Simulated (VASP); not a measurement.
# Co3Mo in VASP: single point with PBEsol

Aim: the single point of Co3Mo with PBEsol.

All numbers are computed with VASP 6.6.1; they aren't measurements. Logs are shortened: lines on timing, memory, paths and dates and some standing lists are left out, and cuts for length are marked.

**1. The cell of the first run**

The typed cell holds 8 atoms: a = 5.119 Å, b = 5.119 Å, c = 4.108 Å, α = 90.00°, β = 90.00°, γ = 120.00°.

**2. Single point, PBEsol**

Contents of POSCAR:

```
Co3Mo
1.0
    5.1193000000      0.0000000000      0.0000000000
   -2.5596500000      4.4334460000      0.0000000000
    0.0000000000      0.0000000000      4.1083270000
Mo Co
2 6
Direct
    0.3333000000      0.6667000000      0.2500000000
    0.6666000000      0.3333000000      0.7500000000
    0.8373000000      0.6746000000      0.2500000000
    0.1627000000      0.8373000000      0.7500000000
    0.3254000000      0.1627000000      0.2500000000
    0.1627000000      0.3254000000      0.7500000000
    0.8373000000      0.1627000000      0.2500000000
    0.6746000000      0.8373000000      0.7500000000
```

Contents of INCAR.step1:

```
SYSTEM = Co3Mo
ALGO = Normal ; EDIFF = 1E-6
ENCUT = 520 ; GGA = PS
GGA_COMPAT = .FALSE. ; ISIF = 2
ISMEAR = -1 ; LASPH = .TRUE.
LCHARG = .TRUE. ; LMAXMIX = 4
LORBIT = 11 ; LREAL = .FALSE.
LWAVE = .FALSE. ; NBANDS = 51
NEDOS = 2001 ; NELM = 120
PREC = Accurate ; SIGMA = 0.1
```

Contents of KPOINTS.step1:

```
k-points
0
G
  8 8 8
  0 0 0
```

Contents of INCAR.step2:

```
SYSTEM = Co3Mo
ALGO = Normal ; EDIFF = 1E-6
ENCUT = 520 ; GGA = PS
GGA_COMPAT = .FALSE. ; ICHARG = 11
ISIF = 2 ; ISMEAR = -5
LASPH = .TRUE. ; LCHARG = .FALSE.
LMAXMIX = 4 ; LORBIT = 11
LREAL = .FALSE. ; LWAVE = .FALSE.
NEDOS = 2001 ; NELM = 120
PREC = Accurate ; SIGMA = 0.1
```

Contents of KPOINTS.step2:

```
k-points
0
G
  12 12 12
  0 0 0
```

Potentials or basis: VASP PAW PBE potentials, release 64 (Mo_sv, Co).

Launch:

```bash
$ cat potpaw_PBE.64/Mo_sv/POTCAR potpaw_PBE.64/Co/POTCAR > POTCAR
$ cp INCAR.step1 INCAR
$ cp KPOINTS.step1 KPOINTS
$ mpirun -np 1 vasp_std > vasp.out
$ cp INCAR.step2 INCAR
$ cp KPOINTS.step2 KPOINTS
$ mpirun -np 1 vasp_std > vasp.out
```

OUTCAR:

```text
SYSTEM = Co3Mo
   EDIFF = 1E-6
   ENCUT = 520
   GGA = PS
   ICHARG = 11
   ISIF = 2
   ISMEAR = -5
   LASPH = .TRUE.
   LORBIT = 11
   LREAL = .FALSE.
   NELM = 120
   PREC = Accurate

 ion  position               nearest neighbor table
   1  0.333  0.667  0.250-   4 2.55   4 2.55   8 2.55   8 2.55   6 2.55   6 2.55   3 2.56   5 2.56
                             7 2.56   7 2.56   3 2.56   5 2.56
   2  0.667  0.333  0.750-   5 2.55   5 2.55   7 2.55   7 2.55   3 2.55   3 2.55   6 2.56   4 2.56
                             8 2.56   8 2.56   6 2.56   4 2.56
   3  0.837  0.675  0.250-   5 2.50   7 2.50   4 2.51   8 2.51   4 2.51   8 2.51   2 2.55   2 2.55
                             1 2.56   1 2.56   7 2.62   5 2.62
   4  0.163  0.837  0.750-   8 2.50   6 2.50   3 2.51   3 2.51   5 2.51   5 2.51   1 2.55   1 2.55
                             2 2.56   2 2.56   8 2.62   6 2.62
   5  0.325  0.163  0.250-   7 2.50   3 2.50   6 2.51   6 2.51   4 2.51   4 2.51   2 2.55   2 2.55
                             1 2.56   1 2.56   7 2.62   3 2.62
   6  0.163  0.325  0.750-   4 2.50   8 2.50   7 2.51   5 2.51   5 2.51   7 2.51   1 2.55   1 2.55
                             2 2.56   2 2.56   4 2.62   8 2.62
   7  0.837  0.163  0.250-   5 2.50   3 2.50   6 2.51   6 2.51   8 2.51   8 2.51   2 2.55   2 2.55
                             1 2.56   1 2.56   5 2.62   3 2.62
   8  0.675  0.837  0.750-   4 2.50   6 2.50   3 2.51   3 2.51   7 2.51   7 2.51   1 2.55   1 2.55
                             2 2.56   2 2.56   4 2.62   6 2.62

  LATTYP: Found a hexagonal cell.
 ALAT       =     5.1193000000
 C/A-ratio  =     0.8025173364

  Lattice vectors:

 A1 = (   5.1193000000,   0.0000000000,   0.0000000000)
 A2 = (  -2.5596500000,   4.4334460000,   0.0000000000)
 A3 = (   0.0000000000,   0.0000000000,   4.1083270000)

Analysis of symmetry for initial positions (statically):
=====================================================================
 Subroutine PRICEL returns:
 Original cell was already a primitive cell.

 Routine SETGRP: Setting up the symmetry group for a
 hexagonal supercell.

 Subroutine GETGRP returns: Found  4 space group operations
 (whereof  2 operations were pure point group operations)
 out of a pool of 24 trial point group operations.

The static configuration has the point symmetry C_2 .
 The point group associated with its full space group is C_2v.

Analysis of symmetry for dynamics (positions and initial velocities):
=====================================================================
 Subroutine PRICEL returns:
 Original cell was already a primitive cell.

 Routine SETGRP: Setting up the symmetry group for a
 hexagonal supercell.

 Subroutine GETGRP returns: Found  4 space group operations
 (whereof  2 operations were pure point group operations)
 out of a pool of 24 trial point group operations.

The dynamic configuration has the point symmetry C_2 .
 The point group associated with its full space group is C_2v.

 Subroutine INISYM returns: Found  4 space group operations
 (whereof  2 operations are pure point group operations),
 and found     1 'primitive' translations

----------------------------------------------------------------------------------------

                                     Primitive cell

  volume of cell :      93.2432

  direct lattice vectors                    reciprocal lattice vectors
     5.119300000  0.000000000  0.000000000     0.195339207  0.112779089  0.000000000
    -2.559650000  4.433446000  0.000000000     0.000000000  0.225558178  0.000000000
     0.000000000  0.000000000  4.108327000     0.000000000  0.000000000  0.243408083

  length of vectors
     5.119300000  5.119301862  4.108327000     0.225558260  0.225558178  0.243408083

  position of ions in fractional coordinates (direct lattice)
     0.333300000  0.666700000  0.250000000
     0.666600000  0.333300000  0.750000000
     0.837300000  0.674600000  0.250000000
     0.162700000  0.837300000  0.750000000
     0.325400000  0.162700000  0.250000000
     0.162700000  0.325400000  0.750000000
     0.837300000  0.162700000  0.250000000
     0.674600000  0.837300000  0.750000000

  ion indices of the primitive-cell ions
   primitive index   ion index
                 1           1
                 2           2
                 3           3
                 4           4
                 5           5
                 6           6
                 7           7
                 8           8

----------------------------------------------------------------------------------------

 KPOINTS: k-points

Automatic generation of k-mesh.
 Grid dimensions read from file:
 generate k-points for:   12   12   12

 Generating k-lattice:

  Cartesian coordinates                     Fractional coordinates (reciprocal lattice)
     0.016278267  0.009398257  0.000000000     0.083333333  0.000000000  0.000000000
     0.000000000  0.018796515  0.000000000     0.000000000  0.083333333  0.000000000
     0.000000000  0.000000000  0.020284007     0.000000000  0.000000000  0.083333333

  Length of vectors
     0.018796522  0.018796515  0.020284007

  Shift w.r.t. Gamma in fractional coordinates (k-lattice)
     0.000000000  0.000000000  0.000000000

 TETIRR: Found   4392 inequivalent tetrahedra from    10368

 Subroutine IBZKPT returns following result:
 ===========================================

 Found    301 irreducible k-points:

 Following reciprocal coordinates:
            Coordinates               Weight
  0.000000  0.000000  0.000000      1.000000
  0.083333  0.000000  0.000000      4.000000
  0.000000  0.083333  0.000000      2.000000
  0.166667  0.000000  0.000000      4.000000
  0.000000  0.166667  0.000000      2.000000
  0.250000  0.000000  0.000000      4.000000
[... 16 lines left out ...]
 -0.083333  0.416667  0.000000      4.000000
 -0.416667  0.333333  0.000000      4.000000
 [... further k-points ...]
   k-points           NKPTS =    301   k-points in BZ     NKDIM =    301   number of bands    NBANDS=     49
   number of dos      NEDOS =   2001   number of ions     NIONS =      8
   total plane-waves  NPLWV =  51200
   dimension x,y,z NGX =    40 NGY =   40 NGZ =   32
   dimension x,y,z NGXF=    80 NGYF=   80 NGZF=   64
   ions per type =               2   6
   NGX,Y,Z   is equivalent  to a cutoff of  12.99, 12.99, 12.95 a.u.
   NGXF,Y,Z  is equivalent  to a cutoff of  25.98, 25.98, 25.90 a.u.
 SYSTEM =  Co3Mo
   PREC   = accura    normal or accurate (medium, high low for compatibility)
   ISTART =      0    job   : 0-new  1-cont  2-samecut
   ICHARG =     11    charge: 1-file 2-atom 10-const
   ISPIN  =      1    spin polarized calculation?
   LNONCOLLINEAR =      F non collinear calculations
   LSORBIT =      F    spin-orbit coupling
   LASPH  =      T    aspherical Exc in radial PAW
   ENCUT  =  520.0 eV  38.22 Ry    6.18 a.u.   9.52  9.52  7.64*2*pi/ulx,y,z
   NELM   =    120;   NELMIN=  2; NELMDL=  0     # of ELM steps
   EDIFF  = 0.1E-05   stopping-criterion for ELM
   LREAL  =      F    real-space projection
   EDIFFG = 0.1E-04   stopping-criterion for IOM
   NSW    =      0    number of steps for IOM
   IBRION =     -1    ionic relax: 0-MD 1-quasi-New 2-CG
   NFREE  =      0    steps in history (QN), initial steepest desc. (CG)
   ISIF   =      2    stress and relaxation
   ISYM   =      2    0-nonsym 1-usesym 2-fastsym
   POTIM  = 0.5000    time-step for ionic-motion
   TEBEG  =    0.0;   TEEND  =   0.0 temperature during run
   PSTRESS=    0.0 pullay stress
   NELECT =      82.0000    total number of electrons
   NUPDOWN=      -1.0000    fix difference up-down
   EMIN   =  10.00;   EMAX   =-10.00  energy-range for DOS
   EFERMI =   0.00;   METHOD = LEGACY
   ISMEAR =    -5;   SIGMA  =   0.10  broadening in eV -4-tet -1-fermi 0-gaus
   EFERMI_NEDOS =   21; number of points for ismear=-14 and -15
   IALGO  =     38    algorithm
   IMIX   =      4    mixing-type and parameters
     AMIX     =   0.40;   BMIX     =  1.00
     AMIX_MAG =   1.60;   BMIX_MAG =  1.00
  volume/ion in A,a.u.               =      11.66        78.65
  Fermi-wavevector in a.u.,A,eV,Ry     =   1.568461  2.963962 33.471292  2.460071
  Thomas-Fermi vector in A             =   2.670489
   LORBIT       =     11    0 simple, 1 ext, 2 COOP (PROOUT), +10 PAW based schemes
   GGA     = PS    functional components
   LHFCALC =     F    Hartree Fock is set to
   AEXX    =    0.0000 exact exchange contribution
   IVDW    =     0    specifies the selected vdW correction
   LEPSILON=     F    determine dielectric tensor
   LRPA    =     F    only Hartree local field effects (RPA)
 non-spin polarized calculation
 Fermi weights with tetrahedron method with Bloechl corrections
  energy-cutoff  :      520.00
  volume of cell :       93.24
 maximum number of plane-waves:      2536
 NGX is ok and might be reduce to    40

 number of electron      81.9999985 magnetization

 Free energy of the ion-electron system (eV)
  ---------------------------------------------------
  ext. energy  EPLUGINS =         0.00000000
  ---------------------------------------------------
  free energy    TOTEN  =       -70.57536386 eV

  energy without entropy =      -70.57536386  energy(sigma->0) =      -70.57536386

 E-fermi :  11.2341     XC(G=0): -13.7659

 val. band max:       11.2956239318   @ k =   0.0000   0.0000   0.4167
 cond. band min:      11.2035462594   @ k =  -0.0833   0.2500   0.5000
 fundamental gap:     -0.0920776724
 Fermi energy:        11.2341230489

 k-point     1 :       0.0000    0.0000    0.0000
  band No.  band energies     occupation
      1     -49.9024      2.00000
      2     -49.8928      2.00000
      3     -24.0665      2.00000
      4     -24.0665      2.00000
      5     -24.0149      2.00000
      6     -24.0137      2.00000
[... 41 lines left out ...]
     48      12.4403      0.00000
     49      13.0130      0.00000
[... 1194 lines left out ...]
     48      12.7857      0.00000
     49      12.8281      0.00000

 [... further k-points ...]
[... 5 lines left out ...]
  --------------------------------------------------------------------------------------
  -------------------------------------------------------------------------------------
  Total       -8.3682356     -8.3707932     -9.4683786      0.0000000      0.0000000      0.0000000
  in kB     -143.7895995   -143.8335461   -162.6931204      0.0000000      0.0000000      0.0000000
  external PRESSURE =    -150.1054220 kB  Pullay stress =       0.0000000 kB

 VOLUME and BASIS-vectors are now :
 -----------------------------------------------------------------------------
  energy-cutoff  :      520.00
  volume of cell :       93.24
      direct lattice vectors                 reciprocal lattice vectors
     5.119300000  0.000000000  0.000000000     0.195339207  0.112779089  0.000000000
    -2.559650000  4.433446000  0.000000000     0.000000000  0.225558178  0.000000000
     0.000000000  0.000000000  4.108327000     0.000000000  0.000000000  0.243408083

 POSITION                                       TOTAL-FORCE (eV/Angst)
 -----------------------------------------------------------------------------------
     -0.00026      2.95578      1.02708        -0.000025     -0.001138     -0.000000
      2.55939      1.47767      3.08125        -0.000025      0.001138     -0.000000
      2.55965      2.99080      1.02708        -0.002719      0.158653      0.000000
     -1.31028      3.71212      3.08125        -0.136566      0.077134     -0.000000
      1.24937      0.72132      1.02708        -0.136566     -0.077134     -0.000000
      0.00000      1.44264      3.08125        -0.002719     -0.158653     -0.000000
      3.86993      0.72132      1.02708         0.139310     -0.081734     -0.000000
      1.31028      3.71212      3.08125         0.139310      0.081734      0.000000
 -----------------------------------------------------------------------------------
    total drift:                               -0.000347     -0.000000     -0.000000

  FREE ENERGIE OF THE ION-ELECTRON SYSTEM (eV)
  ---------------------------------------------------
  free  energy   TOTEN  =       -70.5753638596 eV

  energy  without entropy=      -70.5753638596  energy(sigma->0) =      -70.57536386

 total charge

# of ion       s       p       d       tot
------------------------------------------
    1        2.388   6.209   3.844  12.441
    2        2.388   6.209   3.844  12.441
    3        0.506   0.554   7.328   8.388
    4        0.506   0.554   7.330   8.390
    5        0.506   0.554   7.330   8.390
    6        0.506   0.554   7.328   8.388
    7        0.506   0.554   7.327   8.387
    8        0.506   0.554   7.327   8.387
--------------------------------------------------
tot          7.811  15.742  51.658  75.211
```

Wall time 44 min (1 thread of Intel Xeon 8259CL, shared host); peak memory 1 GiB.

Results:

```yaml
Valence_electrons_inside_the_program's_atomic_spheres: Mo 12.44; Co 8.39
```

Caveat: the PAW data sets were made with another functional, which shifts forces and pressure a little; the run has no spin polarisation; tetrahedron occupations give inexact forces and stress in metals. Spin polarisation is off, so any magnetic state and its effect on volume and gap are missing.
